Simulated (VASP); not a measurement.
# CsIrO3 (Pm-3m) in VASP: notebook, part 2 of 2

VASP 6.6.1. Earlier steps stand in the parts before.

### Step 3. Relaxation of cell and atoms, PBEsol, target pressure 8 GPa, at which the enthalpy is minimised

The input, INCAR:

```
SYSTEM = CsIrO3
PREC = Accurate
ENCUT = 600
EDIFF = 1E-6
ISMEAR = 1
SIGMA = 0.1
LREAL = .FALSE.
LASPH = .TRUE.
NELM = 80
ALGO = Normal
ISIF = 3
LWAVE = .FALSE.
LCHARG = .FALSE.
GGA = PS
IBRION = 2
NSW = 80
EDIFFG = -0.02
PSTRESS = 80.0
```

The input, KPOINTS:

```
regular mesh
0
G
  6 6 6
  0 0 0
```

The input, POSCAR:

```
CsIrO3
1.0
    4.0936800000      0.0000000000      0.0000000000
    0.0000000000      4.0936800000      0.0000000000
    0.0000000000      0.0000000000      4.0936800000
Cs Ir O
1 1 3
Direct
    0.0000000000      0.0000000000      0.0000000000
    0.5000000000      0.5000000000      0.5000000000
    0.5000000000      0.5000000000      0.0000000000
    0.5000000000      0.0000000000      0.5000000000
    0.0000000000      0.5000000000      0.5000000000
```

Potentials or basis: VASP PAW PBE potentials, release 64 (Cs_sv, Ir, O).

Run with:

```bash
> cat potpaw_PBE.64/Cs_sv/POTCAR potpaw_PBE.64/Ir/POTCAR potpaw_PBE.64/O/POTCAR > POTCAR
> mpirun -np 1 vasp_std > vasp.out
```

OUTCAR:

```text
SYSTEM = CsIrO3
   PREC = Accurate
   ENCUT = 600
   EDIFF = 1E-6
   ISMEAR = 1
   LREAL = .FALSE.
   LASPH = .TRUE.
   NELM = 80
   ISIF = 3
   GGA = PS
   IBRION = 2
   NSW = 80
   EDIFFG = -0.02
   PSTRESS = 80.0

 ion  position               nearest neighbor table
   1  0.000  0.000  0.000-
   2  0.500  0.500  0.500-   3 2.05   4 2.05   5 2.05   3 2.05   4 2.05   5 2.05
   3  0.500  0.500  0.000-   2 2.05   2 2.05
   4  0.500  0.000  0.500-   2 2.05   2 2.05
   5  0.000  0.500  0.500-   2 2.05   2 2.05

  LATTYP: Found a simple cubic cell.
 ALAT       =     4.0936800000

  Lattice vectors:

[... 184 lines left out ...]

  FORCE on cell =-STRESS in cart. coord.  units (eV):
  Direction    XX          YY          ZZ          XY          YZ          ZX
  --------------------------------------------------------------------------------------
  -------------------------------------------------------------------------------------
  Total       -3.1929688     -3.1929688     -3.1929688     -0.0000000     -0.0000000      0.0000000
  in kB      -74.5699050    -74.5699050    -74.5699050     -0.0000000     -0.0000000      0.0000000
  external PRESSURE =    -154.5699050 kB  Pullay stress =      80.0000000 kB
[... 110 lines left out ...]
--------------------------------------- Ionic step        4  -------------------------------------------

 number of electron      36.0000007 magnetization

 Free energy of the ion-electron system (eV)
  ---------------------------------------------------
  ext. energy  EPLUGINS =         0.00000000
  ---------------------------------------------------
  free energy    TOTEN  =       -30.01547492 eV

  energy without entropy =      -30.01789758  energy(sigma->0) =      -30.01628247

 E-fermi :   4.9874     XC(G=0): -12.1358

 val. band max:        4.9360850274   @ k =   0.5000   0.3333   0.0000
 cond. band min:       4.9994875493   @ k =   0.5000   0.1667   0.1667
 fundamental gap:      0.0634025219
 Fermi energy:         4.9874436430

 k-point     1 :       0.0000    0.0000    0.0000
  band No.  band energies     occupation
      1     -15.8874      2.00000
      2     -13.5349      2.00000
      3     -13.5349      2.00000
      4     -12.7434      2.00000
      5      -2.3909      2.00000
      6      -2.3909      2.00000
[... 525 lines left out ...]
  energy  without entropy=      -30.0178975793  energy(sigma->0) =      -30.01628247

  enthalpy is  TOTEN    =       -26.8996393574 eV   P V=        3.1158355579

 reached required accuracy - stopping structural energy minimisation
```

CONTCAR:

```text
CsIrO3
   1.00000000000000
     3.9664170370124530   -0.0000000000000000    0.0000000000000000
    -0.0000000000000000    3.9664170370124530   -0.0000000000000000
    -0.0000000000000000   -0.0000000000000000    3.9664170370124530
  Cs              Ir              O
     1     1     3
Direct
     0.0000000000000000    0.0000000000000000    0.0000000000000000
     0.5000000000000000    0.5000000000000000    0.5000000000000000
     0.5000000000000000    0.5000000000000000    0.0000000000000000
     0.5000000000000000    0.0000000000000000    0.5000000000000000
     0.0000000000000000    0.5000000000000000    0.5000000000000000

  0.00000000E+00  0.00000000E+00  0.00000000E+00
  0.00000000E+00  0.00000000E+00  0.00000000E+00
  0.00000000E+00  0.00000000E+00  0.00000000E+00
  0.00000000E+00  0.00000000E+00  0.00000000E+00
  0.00000000E+00  0.00000000E+00  0.00000000E+00
```

It took 48 s on 1 thread of Intel Xeon 6975P-C (Granite Rapids), shared host; peak memory 0.24 GiB.

What came out:

| Quantity | Value |
| --- | --- |
| Free energy | -30.0155 eV |
| Relaxed volume | 12.48 Å³/atom |
| Relaxed cell | a = 3.966 Å, b = 3.966 Å, c = 3.966 Å, α = 90.00°, β = 90.00°, γ = 90.00° |
| Space group after relaxing (to 0.1 Å) | Pm-3m (No. 221) |
| Energy change on relaxing (the run minimises the enthalpy) | -4.9 meV/atom |
| Ionic steps | 4 |
| Pressure after relaxing | 7.9 GPa |
| Band gap on the k mesh | zero (bands 18 and 19 overlap by 2.46 eV) |

Step by step:
```csv
step,energy change (eV),largest force (eV/Å),pressure (GPa),volume (Å³)
1,0.0000,0.0000,-7.46,68.60
2,0.7810,0.0000,37.04,56.28
3,-0.0310,0.0000,7.44,62.54
4,-0.0246,0.0000,7.90,62.40
```

Final structure:
```
Cs Ir O
1.0
     3.96642    0.00000    0.00000
     0.00000    3.96642    0.00000
     0.00000    0.00000    3.96642
Cs Ir O
1 1 3
Direct
  0.00000 0.00000 0.00000
  0.50000 0.50000 0.50000
  0.50000 0.50000 0.00000
  0.50000 0.00000 0.50000
  0.00000 0.50000 0.50000
```

Caveat: the cell is relaxed towards a set pressure, so the run minimises the enthalpy, not the energy; the PAW data sets were made with another functional, which shifts forces and pressure a little; spin-orbit coupling is left out, which moves the levels of the heavy elements.

### Step 4. Single point, PBEsol

This run uses another cell than the first one, of 12.48 Å³/atom.

The input, INCAR:

```
ALGO     = Normal         # electronic algorithm
EDIFF    = 1E-6           # SCF threshold, eV
ENCUT    = 700            # plane-wave cutoff, eV
GGA      = PS             # functional
GGA_COMPAT= F            
ISIF     = 2              # what is computed and relaxed
ISMEAR   = 1              # smearing method
LASPH    = T              # aspherical terms in the spheres
LCHARG   = F              # write CHGCAR
LREAL    = F              # projectors in reciprocal space
LWAVE    = F              # write WAVECAR
NBANDS   = 30             # bands
NELM     = 120            # most SCF steps
PREC     = Accurate       # precision mode
SIGMA    = 0.1            # smearing width, eV
```

The input, KPOINTS:

```
k-points
0
Gamma
  6 6 6
```

POSCAR, as its differences from that of step 3:

```diff
@@ -2,5 +2,5 @@
 1.0
-    4.0936800000      0.0000000000      0.0000000000
-    0.0000000000      4.0936800000      0.0000000000
-    0.0000000000      0.0000000000      4.0936800000
+    3.9668793980      0.0000000000      0.0000000000
+    0.0000000000      3.9668793980      0.0000000000
+    0.0000000000      0.0000000000      3.9668793980
 Cs Ir O
```

Potentials or basis: VASP PAW PBE potentials, release 64 (Cs_sv, Ir_sv_GW, O).

Run with:

```bash
> cat potpaw_PBE.64/Cs_sv/POTCAR potpaw_PBE.64/Ir_sv_GW/POTCAR potpaw_PBE.64/O/POTCAR > POTCAR
> mpirun -np 1 vasp_std > vasp.out
```

It took 70 s on 1 thread of Intel Xeon Platinum 8488C (Sapphire Rapids), shared host; peak memory 0.24 GiB.

It converged, with:

- Free energy: -30.7467 eV
- Pressure: 6.3 GPa
- Band gap on the k mesh: zero (bands 22 and 23 overlap by 2.50 eV)

Levels at points of the mesh, in eV from the Fermi level:
```csv
k point,band 18,band 19,band 20,band 21,band 22,band 23,band 24,band 25,band 26,band 27
"(0.00, 0.00, 0.00)",-2.74,-2.74,-2.74,-1.31,-1.31,-1.31,-0.55,-0.55,5.70,5.70
"(0.50, 0.00, 0.00)",-3.34,-3.29,-2.74,-2.74,-0.54,0.09,0.09,2.42,7.64,8.51
"(0.50, 0.50, 0.00)",-1.67,-1.55,-1.55,-0.08,-0.08,0.45,0.76,5.94,8.33,9.14
"(0.50, 0.50, 0.50)",-1.62,-1.62,-1.62,1.18,1.18,1.18,5.94,5.94,6.87,6.87
```

Caveat: the cell stands under pressure; the PAW data sets were made with another functional, which shifts forces and pressure a little; spin-orbit coupling is left out, which moves the levels of the heavy elements.

### Step 5. The runs side by side

| task | potentials or basis | cell | cutoff (eV) | gap on the mesh (eV) | pressure (GPa) |
| --- | --- | --- | --- | --- | --- |
| relaxation of cell and atoms | VASP PAW PBE potentials, release 64 (Cs_sv, Ir, O) | relaxed to 6 GPa from a = 4.094 Å, 5 atoms | 600 | none | 6.0 |
| relaxation of cell and atoms | VASP PAW PBE potentials, release 64 (Cs_sv, Ir, O) | relaxed to 8 GPa from a = 4.094 Å, 5 atoms | 600 | none | 7.9 |
| single point | VASP PAW PBE potentials, release 64 (Cs_sv, Ir_sv_GW, O) | a = 3.967 Å, 5 atoms | 700 | none | 6.3 |

Alike in all rows: level PBEsol; no spin polarisation; k mesh 6 × 6 × 6; smearing methfessel-paxton 0.1 eV.

Caveats: the PAW data sets were made with another functional, which shifts forces and pressure a little; spin-orbit coupling is left out, which moves the levels of the heavy elements; the cell is relaxed towards a set pressure, so the run minimises the enthalpy, not the energy (at least some runs); the cell stands under pressure (at least some runs).

Absolute energies hang on the potentials; compare differences alone.

The gap in the log of VASP goes by the Fermi energy; the results here count the filled bands.